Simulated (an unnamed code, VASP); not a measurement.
## AgCl in two plane-wave programs

Wanted: the spread between two codes on one cell, functional and k mesh. The cell comes out of the VASP series on this material, whose earlier steps may have relaxed, scaled or displaced it; both programs get it as it stands.

Method: plane waves, with VASP 6.6.1 beside it; zone-centre phonons at LDA, in the unnamed code.

## Step 1: Set-up

It takes space group Pm-3m (No. 221, cubic). Conventional cell: a = 3.434 Å, b = 3.434 Å, c = 3.434 Å, α = 90.00°, β = 90.00°, γ = 90.00°. Nearest to Ag lie 8 Cl at 2.97 Å. Nearest to Cl lie 8 Ag at 2.97 Å. Farther neighbours and most contacts between anions are not listed.

## Step 2: unnamed code: zone-centre phonons, LDA

The unnamed code runs on its default PAW (the set named soft_2) files.

Second derivatives magnify differences that forces hide, and they need a tight electronic threshold.

Input file input.yaml:

```yaml
crystal:
  lattice:
    - [3.433973, 0.0, 0.0]
    - [0.0, 3.433973, 0.0]
    - [0.0, 0.0, 3.433973]
  atoms:
    - { symbol: Ag, position: [0.0, 0.0, 0.0] }
    - { symbol: Cl, position: [0.5, 0.5, 0.5] }
hamiltonian:
  xc: lda
  pseudopotentials: { kind: paw }
kpoints:
  mp_grid: { grid: [12, 12, 12] }
scf:
  occupations: { method: fixed }
phonons:
  method: dfpt
  qpoints: [[0, 0, 0]]
  dielectric: true
  rigid_motions: translations
```

Started as:

```
> dft run input.yaml --threads 4 --pin off --max-ram 9216MiB --backend cpu --events-out ev --progress --plain --runs-dir out
```

Numbers of over 12 decimals in the logs are rounded to 6 here.

The program printed:

```text
Engine: dft, x86_64-unknown-linux-gnu
Pseudopotentials: kind: paw
Pseudopotential: Ag, paw, valence charge 19, recommended cutoff 420 eV (normal), Ag.paw
Pseudopotential: Cl, paw, valence charge 7, recommended cutoff 420 eV (normal), Cl.paw
Functional definition: SPW92
  exchange = slater_x
  correlation = pw_c
Crystal: 2 atoms, lattice volume = 40.494 Å³
Basis set: ecut = 420 eV, 751 PW (Γ), exchange–correlation on 48×48×48 points (8 copies of the dense FFT grid, shifted against one another)
Bands: 17, of which v1, the nominal top of the filled ones, is band 13 counted from 1 (12 counted from 0)
Symmetry: 48 space group operations
k-points: 196 of 1728 (irreducible under 8 space group operations, time reversal used)
Non-local potential: Ag, projectors of the file, l = 0: 3, l = 1: 2, l = 2: 2, l = 3: 1
Non-local potential: Cl, projectors of the file, l = 0: 2, l = 1: 2, l = 2: 2
PAW form: soft (Blöchl's): semilocal exchange-correlation on the pseudo side does not see the compensation charge
PAW frozen core: Ag, regenerated for the run's functional, and the local potential with it (the file was generated under x = pbe(κ = 0.804, μ = 0.219515), c = pbe(β = 0.066725))
PAW frozen core: Cl, regenerated for the run's functional, and the local potential with it (the file was generated under x = pbe(κ = 0.804, μ = 0.219515), c = pbe(β = 0.066725))
PAW one-centre angular grid: Ag, 590 points (default); XC on 64 Gauss nodes
PAW one-centre angular grid: Cl, 110 points (default); XC on 64 Gauss nodes
Initial density: superposition of atomic densities (neutral atoms: chi_scale 0, normalization atom), corrected by the library's trained network
Initial wavefunctions: pseudopotential atomic-orbital guess
Functional: x = slater, c = lda
SCF iter   1: F=—  HF=-8502.545127 eV  |F-HF|=—  |Δ(HF+E_count)|=         —  Δρ=1.10e-2  dr2=4.66e-2  ethr=1.77e-3  ⟨swp⟩=4.5  Hψ=13344  notcnv=0  defer=305
preconditioner: auto → none  [insulator: Δε(μ)=0.142 eV  Ē_g=10.791 eV  n_scr=6 (ndim 8)  ℏωp=24.8 eV  f_vac=0.000  ε∞_Penn≈6.3]
SCF iter   2: F=—  HF=-8502.531000 eV  |F-HF|=—  |Δ(HF+E_count)|=   1.41e-2  Δρ=4.17e-3  dr2=3.00e-3  ethr=1.79e-4  ⟨swp⟩=2.1  Hψ=6746  notcnv=0  defer=367
SCF iter   3: F=—  HF=-8502.530029 eV  |F-HF|=—  |Δ(HF+E_count)|=   9.71e-4  Δρ=1.79e-3  dr2=6.31e-4  ethr=1.15e-5  ⟨swp⟩=2.1  Hψ=5644  notcnv=0  defer=373
SCF iter   4: F=—  HF=-8502.529902 eV  |F-HF|=—  |Δ(HF+E_count)|=   1.28e-4  Δρ=8.18e-4  dr2=2.76e-4  ethr=2.43e-6  ⟨swp⟩=2.0  Hψ=5490  notcnv=0  defer=373
SCF iter   5: F=—  HF=-8502.529812 eV  |F-HF|=—  |Δ(HF+E_count)|=   8.96e-5  Δρ=1.18e-4  dr2=5.25e-6  ethr=1.06e-6  ⟨swp⟩=2.4  Hψ=4368  notcnv=0  defer=26
SCF iter   6: F=—  HF=-8502.529816 eV  |F-HF|=—  |Δ(HF+E_count)|=   4.24e-6  Δρ=1.07e-5  dr2=3.52e-8  ethr=2.02e-8  ⟨swp⟩=2.4  Hψ=5018  notcnv=0
SCF iter   7: F=—  HF=-8502.529813 eV  |F-HF|=—  |Δ(HF+E_count)|=   3.45e-6  Δρ=5.93e-7  dr2=8.67e-11  ethr=1.00e-12  ⟨swp⟩=5.7  Hψ=20003  notcnv=0
SCF iter   8: F=-8502.529813 eV  HF=-8502.529813 eV  |F-HF|=1.82e-12  |Δ(HF+E_count)|=  3.09e-11  Δρ=1.47e-7  dr2=3.52e-12  ethr=1.00e-12  ⟨swp⟩=4.0  Hψ=14087  notcnv=0
SCF 1 converged in 8 iterations: F = -8502.529813 eV  dr2 = 3.52e-12
  greatest PAW one-centre occupation: 1.002 electrons in one spin orbital (limit 2), on the Ag atom at site 0 (counted from 0), in its partial waves of l = 0
DFPT response loops at Γ: preconditioner auto → Resta (q_TF=auto, 2.534 Å⁻¹)  ε∞=14.7 (no band partly filled); β = 1.00, the filter's whole step (`scf.mixing.beta` (0.50) is not read by the response loops at its default; to damp them type it under 1.00, their step now; it binds the ground state too); Broyden in place of MSR1
── the response to a field inside a basis, on 12×12×12 k-points: an SCF that follows is theirs, and a resumed run solves both again ──
Bands: 14, of which v1, the nominal top of the filled ones, is band 13 counted from 1 (12 counted from 0)
k-points: 56 of 1728
Initial density: handed on by an earlier stage of this run
Initial wavefunctions: pseudopotential atomic-orbital guess (no wavefunctions were taken with the density)
Eigensolver: Dense (56 Hₖ)
SCF iter   1: F=—  HF=-8502.526354 eV  |F-HF|=—  |Δ(HF+E_count)|=         —  Δρ=2.52e-4  dr2=2.50e-6  ethr=1.00e-1
preconditioner: auto → none  [insulator: Δε(μ)=0.648 eV  Ē_g=6.986 eV  n_scr=6 (ndim 8)  ℏωp=24.8 eV  f_vac=0.000  ε∞_Penn≈13.6]
SCF iter   2: F=—  HF=-8502.526355 eV  |F-HF|=—  |Δ(HF+E_count)|=   1.02e-6  Δρ=1.27e-4  dr2=9.34e-7  ethr=9.62e-9
SCF iter   3: F=—  HF=-8502.526356 eV  |F-HF|=—  |Δ(HF+E_count)|=   8.07e-7  Δρ=5.61e-5  dr2=1.20e-6  ethr=3.59e-9
SCF iter   4: F=-8502.526356 eV  HF=-8502.526356 eV  |F-HF|=3.44e-9  |Δ(HF+E_count)|=   3.74e-7  Δρ=4.94e-6  dr2=5.53e-9  ethr=3.59e-9
SCF 1 converged in 4 iterations: F = -8502.526356 eV  dr2 = 5.53e-9
DFPT response loops at Γ: preconditioner auto → none (the input reference at scf.mixing.eps_inf says where Resta's filter doesn't serve); β = 0.50; Broyden in place of MSR1
WARN: field response: ε∞ stands inside a basis, on 12×12×12 points; the force constants stand on the 12×12×12 k-mesh, whose period is 13.80 times the interband length at k = (0.0000, 0.0000, 0.0000), direct gap 1.792 eV, under 14: take them and everything formed from them as unconverged, and compare with a denser kpoints.mp_grid
SCF converged after 8 iterations
Free energy (F): -8502.529813 eV
Harris-Foulkes:  -8502.529813 eV  (|F-HF|=1.82e-12)
Internal energy: -8502.529813 eV  (E = F + TS)
E sigma→0 (E₀):  -8502.529813 eV
Fermi energy:    8.118539 eV
--- Per-component energies (eV) ---
  E_band       = -349.892867
  E_kinetic    = 686.931873
  E_local      = -3090.242255  (includes V_loc(G=0)·N_el)
  E_nonlocal   = 120.909807
  E_hartree    = 1350.312873
  E_xc         = -286.408414
  E_vxc        = -351.882233  (∫ρ·V_xc dr)
  E_paw        = -4398.693144  (= ΣΔE_a)
  E_vpaw       = -416.236132  (= ΣTr[D̂ρ^β])
  E_aug_tail   = 0.000362  (compensation charges beyond the density's cutoff)
  E_ewald      = -2886.256214
  E_core_change = 0.915299  (= ΣΔE_core)
  E_smearing   = -0.000000  (= −TS)
  E_closure    = 0.000000  (closes the sum)
  Σ components = -8502.529813   (vs F -8502.529813, Δ=0.00e0)
--- Band table (eV; the first three rows and the last of 196) ---
  k-point 0: bands = [... 9 lower, 6.2732, 6.6022, 6.6022, 6.6022, 8.3943, 17.2896, 17.2896, 21.4624]
  k-point 1: bands = [... 9 lower, 6.2766, 6.2919, 6.8401, 6.8401, 8.8084, 17.2869, 17.3199, 20.9999]
  k-point 2: bands = [... 9 lower, 6.0624, 6.2860, 7.1956, 7.1956, 9.5718, 17.1787, 17.2790, 20.1007]
  k-point 195: bands = [... 9 lower, 6.6007, 7.9303, 7.9303, 7.9303, 12.6282, 12.6282, 12.6282, 14.5164]
--- Phonons (Γ-DFPT): 2 representative perturbations + reference, on 196 of 1728 k-points (Σ response iterations 6) ---
  k mesh reduced under 8 symmetry operations, with k and −k counted as one. Each operation leaves every solved perturbation unchanged. A smaller set is not considered because the run solves the response to a homogeneous field
  ASR residual: 1.796e-4 → 0.000e0 eV/Å²; symmetrization residual: 8.429e-6 eV/Å²
  ASR residual per site (eV/Å²): 6.49e-6 1.80e-4
  Γ frequencies (cm⁻¹): -65.69 -65.69 -65.69 0.00 0.00 0.00
  ε∞ (high-frequency dielectric tensor):
        6.301354     0.000000     0.000000
        0.000000     6.301354     0.000000
        0.000000     0.000000     6.301354
  softest optical mode at Γ: -65.69 cm⁻¹; the repairs (sum rule, projections) moved no ω² at Γ by more than (1.33 cm⁻¹)²
  Born effective charges Z* (e; rows j = field, columns β = displacement):
    site 0:
         1.60681    0.00000    0.00000
         0.00000    1.60681   -0.00000
         0.00000    0.00000    1.60681
    site 1:
        -1.60681   -0.00000    0.00000
        -0.00000   -1.60681    0.00000
         0.00000   -0.00000   -1.60681
  Z* charge neutrality: 5.972e-4 e pre-enforcement
  solved inside a basis spanned on kpoints, on 12×12×12 k-points, its susceptibility summed on 16×16×16: ε∞ is read to err by 2.2e-2, Z* by 2.0e-2 e (field_mesh: kpoints solves on kpoints); Z* is corrected for what the basis lacks
  optical modes at Γ without the LO–TO term, one row a degenerate level:
      ω (cm⁻¹)  modes    IR ((D/Å)²/amu)
        -65.69      3             6.6974
  optical modes at Γ + LO–TO along q̂ = [1.0000, 0.0000, 0.0000]:
      ω (cm⁻¹)  modes    IR ((D/Å)²/amu)
        -65.69      2             4.4649
        119.77      1             2.2325
  optical modes at Γ + LO–TO along q̂ = [0.0000, 1.0000, 0.0000]:
      ω (cm⁻¹)  modes    IR ((D/Å)²/amu)
        -65.69      2             4.4649
        119.77      1             2.2325
  optical modes at Γ + LO–TO along q̂ = [0.0000, 0.0000, 1.0000]:
      ω (cm⁻¹)  modes    IR ((D/Å)²/amu)
        -65.69      2             4.4649
        119.77      1             2.2325
--- Phonons (arbitrary-q DFPT): 1 explicit q-point ---
  q = [0, 0, 0] (of the zone-centre solve; hermiticity 3.98e-5, symmetrization 6.49e-12): -65.69 -65.69 -65.69 -0.00 -0.00 0.00
  sum rule: each row above includes the acoustic sum rule's correction from the zone centre's row sums; it moved no ω² by more than (1.17 cm⁻¹)²
```

Wall time 13 s (4 threads of AMD EPYC 9B14 (Zen 4), shared host); peak memory 0.8 GiB; 48 s of CPU time.

(Part 1 of 2 ends here.)

[Lines on the potential files, build, host, timing and source positions are cut from VASP's logs without a mark.]

[Logs are printed without paths, hosts, clocks, repeated set-up lines and the standing remarks that a program may print on its own settings, such as how far it seeks lower states.]

[Hosts, paths, dates, database ids (printed as entryN), source tags and the programs' standing remarks are cut or masked in the printed files.]
